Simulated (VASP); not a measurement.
# FeSi with SCAN: from relaxation to properties, part 2 of 3

How well does SCAN reproduce what experiment finds for FeSi? The cell is relaxed first, and properties follow on it. Left out of this account: 1 further run (phonons: its modes failed a check). The start is a computed cell from the Materials Project.

VASP 6.6.1, plane waves and PAW; the level of theory is named at each step.

Still holding for the runs below: The magnetic state follows from one typed start and may not be the lowest.

So far. Step 5 (Density of states (SCAN)): The finer mesh and the other smearing move the Fermi level by -0.02 eV from the 5×5×5 run, a small shift, which tests the Fermi level alone. Of the states within 0.3 eV of the Fermi level, the largest shares in the PAW spheres are Fe d 88 %. The rest lies in smaller channels or between the spheres. Step 6 (Volume scan with SCAN, volume scale 0.94): The pressure here is 14.70 GPa.

## Step 7: Volume scan with SCAN, volume scale 0.96

The input, INCAR:

```
SYSTEM = FeSi
PREC = Accurate
ENCUT = 400
EDIFF = 1E-06
NELM = 100
ISMEAR = 0
SIGMA = 0.05
LREAL = .FALSE.
ALGO = Normal
METAGGA = SCAN
LASPH = .TRUE.
NBANDS = 39
ISPIN = 2
MAGMOM = 1.207 1.207 1.207 1.207 -0.087 -0.087 -0.087 -0.087
LMAXMIX = 4
LORBIT = 11
LWAVE = .FALSE.
LCHARG = .FALSE.
KPAR = 4
ISIF = 2
```

The input, POSCAR:

```
FeSi
1.0
    4.3551407539      0.0000000000      0.0000000000
    0.0000000000      4.3551407539      0.0000000000
    0.0000000000      0.0000000000      4.3551407539
Fe Si
4 4
Direct
    0.8598900321      0.6401099679      0.3598900321
    0.6401099679      0.3598900321      0.8598900321
    0.3598900321      0.8598900321      0.6401099679
    0.1401099679      0.1401099679      0.1401099679
    0.1551726265      0.3448273735      0.6551726265
    0.3448273735      0.6551726265      0.1551726265
    0.6551726265      0.1551726265      0.3448273735
    0.8448273735      0.8448273735      0.8448273735
```

The input, KPOINTS:

```
Automatic mesh
0
Gamma
5 5 5
0 0 0
```

The projector-augmented-wave data sets are Fe and Si (PBE family, release 64).

Started as:

```bash
$ mpirun -np 4 vasp_std
```

Wall time 33 s (4 MPI ranks of Intel Xeon 6975P-C (Granite Rapids), shared host); peak memory 0.77 GiB.

This step gave:

```yaml
scf_cycles: 21
free_energy_toten: -115.3682 eV
energy_at_zero_smearing: -115.3660 eV
fermi_energy: 10.62 eV
pressure: 10.89 GPa
moment_of_the_cell_from_the_last_line_of_the_log: 4.020 μB
```

Spin moment in the PAW sphere by atom:

```
atom  spin moment in the PAW sphere (μB)
 Fe1                                1.15
 Fe2                                1.15
 Fe3                                1.15
 Fe4                                1.15
 Si5                               -0.08
 Si6                               -0.08
 Si7                               -0.08
 Si8                               -0.08
```

Force by atom:

```
atom  x (eV/Å)  y (eV/Å)  z (eV/Å)   size
 Fe1    -0.098     0.098    -0.098  0.170
 Fe2     0.098    -0.098    -0.098  0.170
 Fe3    -0.098    -0.098     0.098  0.170
 Fe4     0.098     0.098     0.098  0.170
 Si5    -0.018     0.018    -0.018  0.030
 Si6     0.018    -0.018    -0.018  0.030
 Si7    -0.018    -0.018     0.018  0.030
 Si8     0.018     0.018     0.018  0.030
```

The pressure falls from 14.70 to 10.89 GPa.

The run ends at a pressure of 10.89 GPa, with forces up to 0.17 eV/Å.

## Step 8: Volume scan with SCAN, volume scale 0.98

INCAR is that of step 7.

POSCAR, as its differences from that of step 7:

```diff
@@ -2,5 +2,5 @@
 1.0
-    4.3551407539      0.0000000000      0.0000000000
-    0.0000000000      4.3551407539      0.0000000000
-    0.0000000000      0.0000000000      4.3551407539
+    4.3851771565      0.0000000000      0.0000000000
+    0.0000000000      4.3851771565      0.0000000000
+    0.0000000000      0.0000000000      4.3851771565
 Fe Si
```

KPOINTS is that of step 7.

Started as:

```bash
$ mpirun -np 4 vasp_std
```

It took 38 s on 4 MPI ranks; peak memory 0.82 GiB.

The pressure falls from 10.89 to 5.03 GPa.

The run ends at a pressure of 5.03 GPa, with forces up to 0.077 eV/Å.

## Step 9: Volume scan with SCAN, volume scale 1

INCAR is that of step 8.

POSCAR, as its differences from that of step 8:

```diff
@@ -2,5 +2,5 @@
 1.0
-    4.3851771565      0.0000000000      0.0000000000
-    0.0000000000      4.3851771565      0.0000000000
-    0.0000000000      0.0000000000      4.3851771565
+    4.4148076307      0.0000000000      0.0000000000
+    0.0000000000      4.4148076307      0.0000000000
+    0.0000000000      0.0000000000      4.4148076307
 Fe Si
```

KPOINTS is that of step 8.

Started as:

```bash
$ mpirun -np 4 vasp_std
```

Wall time 38 s (4 MPI ranks); peak memory 0.83 GiB.

The pressure falls from 5.03 to -0.02 GPa.

The run ends at a pressure of -0.02 GPa, with forces up to 0.0046 eV/Å.

## Step 10: Volume scan with SCAN, volume scale 1.02

INCAR is that of step 9.

POSCAR, as its differences from that of step 9:

```diff
@@ -2,5 +2,5 @@
 1.0
-    4.4148076307      0.0000000000      0.0000000000
-    0.0000000000      4.4148076307      0.0000000000
-    0.0000000000      0.0000000000      4.4148076307
+    4.4440456194      0.0000000000      0.0000000000
+    0.0000000000      4.4440456194      0.0000000000
+    0.0000000000      0.0000000000      4.4440456194
 Fe Si
```

KPOINTS is that of step 9.

Started as:

```bash
$ mpirun -np 4 vasp_std
```

Run time: 35 s. Hardware: 4 MPI ranks; peak memory 0.84 GiB; 2.2 min of CPU time.

The pressure falls from -0.02 to -4.58 GPa.

The run ends at a pressure of -4.58 GPa, with forces up to 0.078 eV/Å.

## Step 11: Volume scan with SCAN, volume scale 1.04

INCAR is that of step 10.

POSCAR, as its differences from that of step 10:

```diff
@@ -2,5 +2,5 @@
 1.0
-    4.4440456194      0.0000000000      0.0000000000
-    0.0000000000      4.4440456194      0.0000000000
-    0.0000000000      0.0000000000      4.4440456194
+    4.4729038671      0.0000000000      0.0000000000
+    0.0000000000      4.4729038671      0.0000000000
+    0.0000000000      0.0000000000      4.4729038671
 Fe Si
```

KPOINTS is that of step 10.

Started as:

```bash
$ mpirun -np 4 vasp_std
```

Run time: 38 s. Hardware: 4 MPI ranks; peak memory 0.84 GiB.

Spin moment in the PAW sphere by atom:

| atom | spin moment in the PAW sphere (μB) |
| --- | --- |
| Fe1 | 1.26 |
| Fe2 | 1.26 |
| Fe3 | 1.26 |
| Fe4 | 1.26 |
| Si5 | -0.10 |
| Si6 | -0.10 |
| Si7 | -0.10 |
| Si8 | -0.10 |

The pressure falls from -4.58 to -8.39 GPa.

The run ends at a pressure of -8.39 GPa, with forces up to 0.14 eV/Å.

## Step 12: Volume scan with SCAN, volume scale 1.06

INCAR is that of step 11.

POSCAR, as its differences from that of step 11:

```diff
@@ -2,5 +2,5 @@
 1.0
-    4.4729038671      0.0000000000      0.0000000000
-    0.0000000000      4.4729038671      0.0000000000
-    0.0000000000      0.0000000000      4.4729038671
+    4.5013944688      0.0000000000      0.0000000000
+    0.0000000000      4.5013944688      0.0000000000
+    0.0000000000      0.0000000000      4.5013944688
 Fe Si
```

KPOINTS is that of step 11.

Started as:

```bash
$ mpirun -np 4 vasp_std
```

Wall time 37 s (4 MPI ranks); peak memory 0.83 GiB; 2.4 min of CPU time.

The pressure falls from -8.39 to -11.99 GPa.

The run ends at a pressure of -11.99 GPa, with forces up to 0.19 eV/Å.

## Step 13: Fit for SCAN

This step: Birch-Murnaghan fit, SCAN; plane waves and PAW (VASP 6.6.1).

Derived from the runs above.

The fit is poor or the pressure derivative of its modulus unusual (most solids lie near 4 to 5), which can come from the mesh or from a state that changes along the scan.

This step gave:

| Item | Value |
| --- | --- |
| pressure derivative of the bulk modulus | 10.99 |
| r.m.s. error of the fit | 6.13e-4 eV/atom |
| minimum inside the sampled range | yes |
| bulk modulus | 251.2 GPa |
| equilibrium volume of the fit | 10.76 Å³/atom |

The energy above the fitted minimum by volume:

```
volume (Å³/atom)  energy above the fitted minimum (eV/atom)
          10.111                                     0.0400
          10.326                                     0.0153
          10.541                                    0.00470
          10.756                                     4.1e-4
          10.971                                    0.00273
          11.186                                     0.0106
          11.401                                     0.0236
```

The fitted volume lies +0.07 % from the relaxed one. The atoms bear forces along the scan, since they were held; freeing them would lower the modulus.

## Step 14: Volume scan with SCAN, volume scale 0.94 (run 2)

This step: SCAN, spin-polarised from a ferromagnetic start; plane waves and PAW (Fe, Si) (VASP 6.6.1).

INCAR is that of step 12.

POSCAR, as its differences from that of step 12:

```diff
@@ -2,5 +2,5 @@
 1.0
-    4.5013944688      0.0000000000      0.0000000000
-    0.0000000000      4.5013944688      0.0000000000
-    0.0000000000      0.0000000000      4.5013944688
+    4.3246842277      0.0000000000      0.0000000000
+    0.0000000000      4.3246842277      0.0000000000
+    0.0000000000      0.0000000000      4.3246842277
 Fe Si
```

KPOINTS is that of step 12.

Started as:

```bash
$ mpirun -np 4 vasp_std
```

Run time: 40 s. Hardware: 4 MPI ranks; peak memory 0.79 GiB.

The pressure here is 14.70 GPa.

The run ends at a pressure of 14.70 GPa, with forces up to 0.20 eV/Å.

## Step 15: Volume scan with SCAN, volume scale 0.96 (run 2)

INCAR is that of step 14.

POSCAR, as its differences from that of step 14:

```diff
@@ -2,5 +2,5 @@
 1.0
-    4.3246842277      0.0000000000      0.0000000000
-    0.0000000000      4.3246842277      0.0000000000
-    0.0000000000      0.0000000000      4.3246842277
+    4.3551407539      0.0000000000      0.0000000000
+    0.0000000000      4.3551407539      0.0000000000
+    0.0000000000      0.0000000000      4.3551407539
 Fe Si
```

KPOINTS is that of step 14.

Started as:

```bash
$ mpirun -np 4 vasp_std
```

Elapsed: 33 s, on 4 MPI ranks; peak memory 0.78 GiB.

The pressure falls from 14.70 to 10.89 GPa.

The run ends at a pressure of 10.89 GPa, with forces up to 0.17 eV/Å.

## Step 16: Volume scan with SCAN, volume scale 0.98 (run 2)

INCAR is that of step 15.

POSCAR, as its differences from that of step 15:

```diff
@@ -2,5 +2,5 @@
 1.0
-    4.3551407539      0.0000000000      0.0000000000
-    0.0000000000      4.3551407539      0.0000000000
-    0.0000000000      0.0000000000      4.3551407539
+    4.3851771565      0.0000000000      0.0000000000
+    0.0000000000      4.3851771565      0.0000000000
+    0.0000000000      0.0000000000      4.3851771565
 Fe Si
```

KPOINTS is that of step 15.

Started as:

```bash
$ mpirun -np 4 vasp_std
```

Run time: 38 s. Hardware: 4 MPI ranks; peak memory 0.84 GiB.

The pressure falls from 10.89 to 5.03 GPa.

The run ends at a pressure of 5.03 GPa, with forces up to 0.077 eV/Å.

## Step 17: Volume scan with SCAN, volume scale 1 (run 2)

INCAR is that of step 16.

POSCAR, as its differences from that of step 16:

```diff
@@ -2,5 +2,5 @@
 1.0
-    4.3851771565      0.0000000000      0.0000000000
-    0.0000000000      4.3851771565      0.0000000000
-    0.0000000000      0.0000000000      4.3851771565
+    4.4148076307      0.0000000000      0.0000000000
+    0.0000000000      4.4148076307      0.0000000000
+    0.0000000000      0.0000000000      4.4148076307
 Fe Si
```

KPOINTS is that of step 16.

Started as:

```bash
$ mpirun -np 4 vasp_std
```

Run time: 38 s. Hardware: 4 MPI ranks; peak memory 0.82 GiB.

The pressure falls from 5.03 to -0.02 GPa.

The run ends at a pressure of -0.02 GPa, with forces up to 0.0046 eV/Å.

## Step 18: Volume scan with SCAN, volume scale 1.02 (run 2)

INCAR is that of step 17.

POSCAR, as its differences from that of step 17:

```diff
@@ -2,5 +2,5 @@
 1.0
-    4.4148076307      0.0000000000      0.0000000000
-    0.0000000000      4.4148076307      0.0000000000
-    0.0000000000      0.0000000000      4.4148076307
+    4.4440456194      0.0000000000      0.0000000000
+    0.0000000000      4.4440456194      0.0000000000
+    0.0000000000      0.0000000000      4.4440456194
 Fe Si
```

KPOINTS is that of step 17.

Started as:

```bash
$ mpirun -np 4 vasp_std
```

It took 35 s on 4 MPI ranks; peak memory 0.84 GiB.

Spin moment in the PAW sphere by atom:

| atom | spin moment in the PAW sphere (μB) |
| --- | --- |
| Fe1 | 1.22 |
| Fe2 | 1.22 |
| Fe3 | 1.22 |
| Fe4 | 1.22 |
| Si5 | -0.09 |
| Si6 | -0.09 |
| Si7 | -0.09 |
| Si8 | -0.09 |

The pressure falls from -0.02 to -4.58 GPa.

The run ends at a pressure of -4.58 GPa, with forces up to 0.078 eV/Å.

## Step 19: Volume scan with SCAN, volume scale 1.04 (run 2)

INCAR is that of step 18.

POSCAR, as its differences from that of step 18:

```diff
@@ -2,5 +2,5 @@
 1.0
-    4.4440456194      0.0000000000      0.0000000000
-    0.0000000000      4.4440456194      0.0000000000
-    0.0000000000      0.0000000000      4.4440456194
+    4.4729038671      0.0000000000      0.0000000000
+    0.0000000000      4.4729038671      0.0000000000
+    0.0000000000      0.0000000000      4.4729038671
 Fe Si
```

KPOINTS is that of step 18.

Started as:

```bash
$ mpirun -np 4 vasp_std
```

It took 38 s on 4 MPI ranks; peak memory 0.83 GiB; 2.5 min of CPU time.

The pressure falls from -4.58 to -8.39 GPa.

The run ends at a pressure of -8.39 GPa, with forces up to 0.14 eV/Å.

## Step 20: Volume scan with SCAN, volume scale 1.06 (run 2)

INCAR is that of step 19.

POSCAR, as its differences from that of step 19:

```diff
@@ -2,5 +2,5 @@
 1.0
-    4.4729038671      0.0000000000      0.0000000000
-    0.0000000000      4.4729038671      0.0000000000
-    0.0000000000      0.0000000000      4.4729038671
+    4.5013944688      0.0000000000      0.0000000000
+    0.0000000000      4.5013944688      0.0000000000
+    0.0000000000      0.0000000000      4.5013944688
 Fe Si
```

KPOINTS is that of step 19.

Started as:

```bash
$ mpirun -np 4 vasp_std
```

Run time: 36 s. Hardware: 4 MPI ranks; peak memory 0.84 GiB; 2.4 min of CPU time.

The pressure falls from -8.39 to -11.99 GPa.

The run ends at a pressure of -11.99 GPa, with forces up to 0.19 eV/Å.

## Step 21: The series together

Times are for 4 MPI ranks of Intel Xeon 6975P-C (Granite Rapids), shared host. The runs compared:

```csv
no.,volume scale,energy above the lowest point (meV/atom),pressure (GPa),time,memory (GiB)
1,0.94,39.61,14.70,41 s,0.78
2,0.94,39.61,14.70,40 s,0.79
3,0.96,14.9,10.89,33 s,0.77
4,0.96,14.9,10.89,33 s,0.78
5,0.98,4.3,5.033,38 s,0.82
6,0.98,4.3,5.033,38 s,0.84
7,1,0,-0.02321,38 s,0.83
8,1,0,-0.02321,38 s,0.82
9,1.02,2.32,-4.578,35 s,0.84
10,1.02,2.32,-4.578,35 s,0.84
11,1.04,10.14,-8.387,38 s,0.84
12,1.04,10.14,-8.387,38 s,0.83
13,1.06,23.24,-11.99,37 s,0.83
14,1.06,23.24,-11.99,36 s,0.84
```

## Step 22: Fit for SCAN

This step: Birch-Murnaghan fit, SCAN; plane waves and PAW (VASP 6.6.1).

This step runs nothing: it gathers the runs above.

The fit is poor or the pressure derivative of its modulus unusual (most solids lie near 4 to 5), which can come from the mesh or from a state that changes along the scan.

Energy above the fitted minimum against volume:

```csv
volume (Å³/atom),energy above the fitted minimum (eV/atom)
10.111,0.0400
10.326,0.0153
10.541,0.00470
10.756,4.1e-4
10.971,0.00273
11.186,0.0106
11.401,0.0236
```

The fitted volume lies +0.07 % from the relaxed one. The atoms bear forces along the scan, since they were held; freeing them would lower the modulus. The moment of the cell changes from 2.82 to 4.27 μB along the scan, so one smooth curve joins unlike magnetic states and the fitted constants suffer.

## Step 23: Optical spectrum (SCAN)

This step: SCAN, spin-polarised from a ferromagnetic start; plane waves and PAW (Fe, Si) (VASP 6.6.1).

LOPTICS sums transitions from filled to empty bands. The mesh is finer than in the run before. NBANDS is raised for it.

INCAR, as its differences from that of step 20:

```diff
@@ -11,3 +11,3 @@
 LASPH = .TRUE.
-NBANDS = 39
+NBANDS = 88
 ISPIN = 2
@@ -19,2 +19,4 @@
 KPAR = 4
-ISIF = 2
+LOPTICS = .TRUE.
+NEDOS = 1500
+CSHIFT = 0.1
```

POSCAR, as its differences from that of step 20:

```diff
@@ -2,5 +2,5 @@
 1.0
-    4.5013944688      0.0000000000      0.0000000000
-    0.0000000000      4.5013944688      0.0000000000
-    0.0000000000      0.0000000000      4.5013944688
+    4.4148076307      0.0000000000      0.0000000000
+    0.0000000000      4.4148076307      0.0000000000
+    0.0000000000      0.0000000000      4.4148076307
 Fe Si
```

The input, KPOINTS:

```
Automatic mesh
0
Gamma
8 8 8
0 0 0
```

Started as:

```bash
$ mpirun -np 4 vasp_std
```

It took 3.6 min on 4 MPI ranks; peak memory 2.7 GiB; 14 min of CPU time.

These are independent-particle spectra without excitons or local fields, and fine structure depends on the mesh and on CSHIFT. The intraband (Drude) part is not in this spectrum.

Numbers from this step:

| Quantity | Value |
| --- | --- |
| SCF cycles | 16 |
| bands | 88 |
| irreducible k-points | 45 |
| free energy (TOTEN) | -115.4826 eV |
| energy at zero smearing | -115.4797 eV |
| Fermi energy | 10.11 eV |
| pressure | -0.2305 GPa |
| moment of the cell, from the last line of the log | 4.064 μB |

Spin moment in the PAW sphere by atom:

```
atom  spin moment in the PAW sphere (μB)
 Fe1                                1.19
 Fe2                                1.19
 Fe3                                1.19
 Fe4                                1.19
 Si5                               -0.09
 Si6                               -0.09
 Si7                               -0.09
 Si8                               -0.09
```

The imaginary dielectric function, xx has structure finer than the step of the table below, so its rows give means over 1 eV, whole bins alone (the curve runs from 0 to 25.0 eV). Peaks (eV: height): 0.5: 39.1, 7.0: 16.0.

Table of imaginary dielectric function, xx by photon energy; means over each step:

| photon energy (eV) | imaginary dielectric function, xx |
| --- | --- |
| 1 | 24.8 |
| 2 | 14.7 |
| 3 | 12.6 |
| 4 | 10.0 |
| 5 | 11.3 |
| 6 | 13.6 |
| 7 | 14.6 |
| 8 | 10.5 |
| 9 | 6.73 |
| 10 | 4.46 |
| 11 | 3.35 |
| 12 | 2.57 |
| 13 | 2.11 |
| 14 | 1.64 |
| 15 | 1.22 |
| 16 | 0.919 |
| 17 | 0.736 |
| 18 | 0.619 |
| 19 | 0.531 |
| 20 | 0.451 |
| 21 | 0.372 |
| 22 | 0.352 |
| 23 | 0.341 |
| 24 | 0.316 |

Table of real dielectric function, xx by photon energy:

```csv
photon energy (eV),"real dielectric function, xx"
0.0,80.9
0.5,33.4
1.0,9.71
1.5,12.1
2.0,10.9
2.5,8.91
3.0,5.82
3.5,6.56
4.0,7.16
4.5,7.39
5.0,6.81
5.5,7.20
6.0,3.62
6.5,3.15
7.0,-0.451
7.5,-3.31
8.0,-4.87
8.5,-5.02
9.0,-4.86
9.5,-4.77
10.0,-4.12
10.5,-3.57
11.0,-3.43
11.5,-2.92
12.0,-2.82
12.5,-2.40
13.0,-2.28
13.5,-2.16
14.0,-1.98
14.5,-1.87
15.0,-1.67
15.5,-1.54
16.0,-1.36
16.5,-1.19
17.0,-1.02
17.5,-0.903
18.0,-0.802
18.5,-0.687
19.0,-0.597
19.5,-0.525
20.0,-0.449
20.5,-0.389
21.0,-0.281
21.5,-0.213
22.0,-0.151
22.5,-0.104
23.0,-0.0436
23.5,-0.0194
24.0,0.00864
24.5,0.0470
```

## Step 24: Field gradients at the nuclei (SCAN)

Field gradients probe how far the charge around each nucleus departs from cubic symmetry; LASPH keeps the non-spherical terms inside the spheres.

INCAR, as its differences from that of step 23:

```diff
@@ -3,3 +3,3 @@
 ENCUT = 400
-EDIFF = 1E-06
+EDIFF = 1E-07
 NELM = 100
@@ -11,3 +11,3 @@
 LASPH = .TRUE.
-NBANDS = 88
+NBANDS = 39
 ISPIN = 2
@@ -19,4 +19,2 @@
 KPAR = 4
-LOPTICS = .TRUE.
-NEDOS = 1500
-CSHIFT = 0.1
+LEFG = .TRUE.
```

POSCAR is that of step 23.

The input, KPOINTS:

```
Automatic mesh
0
Gamma
5 5 5
0 0 0
```

Started as:

```bash
$ mpirun -np 4 vasp_std
```

Elapsed: 46 s, on 4 MPI ranks; peak memory 0.82 GiB; 3 min of CPU time.

This step gave:

```yaml
scf_cycles: 23
bands: 39
irreducible_k_points: 11
free_energy_toten: -115.4872 eV
energy_at_zero_smearing: -115.4852 eV
fermi_energy: 10.13 eV
pressure: -0.01749 GPa
moment_of_the_cell_from_the_last_line_of_the_log: 4.143 μB
```

Electric field gradients, by row:

```csv
atom,Vxx (V/Å²),Vyy (V/Å²),Vzz (V/Å²),asymmetry
Fe1,13.87,13.87,-27.74,0
Fe2,13.87,13.87,-27.74,0
Fe3,13.87,13.87,-27.74,0
Fe4,13.87,13.87,-27.74,0
Si5,15.06,15.06,-30.11,0
Si6,15.06,15.06,-30.11,0
Si7,15.06,15.06,-30.11,0
Si8,15.06,15.06,-30.11,0
```

The largest gradient, -30.11 V/Å², sits on Si5 and like sites; the stable nuclei of Si have no quadrupole moment in their ground state, so NMR and NQR don't see it.

## Step 25: A semilocal run for the hybrid's start

A hybrid converges badly from random orbitals, so a cheap semilocal run writes a WAVECAR on the same mesh first.

INCAR, as its differences from that of step 24:

```diff
@@ -3,3 +3,3 @@
 ENCUT = 400
-EDIFF = 1E-07
+EDIFF = 1E-05
 NELM = 100
@@ -16,5 +16,5 @@
 LORBIT = 11
-LWAVE = .FALSE.
+LWAVE = .TRUE.
 LCHARG = .FALSE.
-KPAR = 4
-LEFG = .TRUE.
+KPAR = 2
+NCORE = 2
```

POSCAR is that of step 24.

The input, KPOINTS:

```
Automatic mesh
0
Gamma
3 3 3
0 0 0
```

Started as:

```bash
$ mpirun -np 4 vasp_std
```

Run time: 18 s. Hardware: 4 MPI ranks; peak memory 0.64 GiB; 68 s of CPU time.

Numbers from this step:

- SCF cycles: 17
- irreducible k-points: 4
- free energy (TOTEN): -115.5561 eV
- energy at zero smearing: -115.5554 eV
- Fermi energy: 10.11 eV
- pressure: -0.3623 GPa
- moment of the cell, from the last line of the log: 4.074 μB

The run ends at a pressure of -0.36 GPa, with forces up to 0.040 eV/Å.

[end of part 2 of 3]

[Lines on the potential files, build, host, timing and source positions are cut from VASP's logs without a mark.]

[Logs are printed without paths, hosts, clocks, repeated set-up lines and the standing remarks that a program may print on its own settings, such as how far it seeks lower states.]

[Hosts, paths, dates, database ids (printed as entryN), source tags and the programs' standing remarks are cut or masked in the printed files.]

[A measured line is paired with the nearest computed mode of its activity, which favours agreement.]

[In band tables of VASP the shares of atoms and orbitals are scaled to a sum of 1 inside the atoms' spheres.]
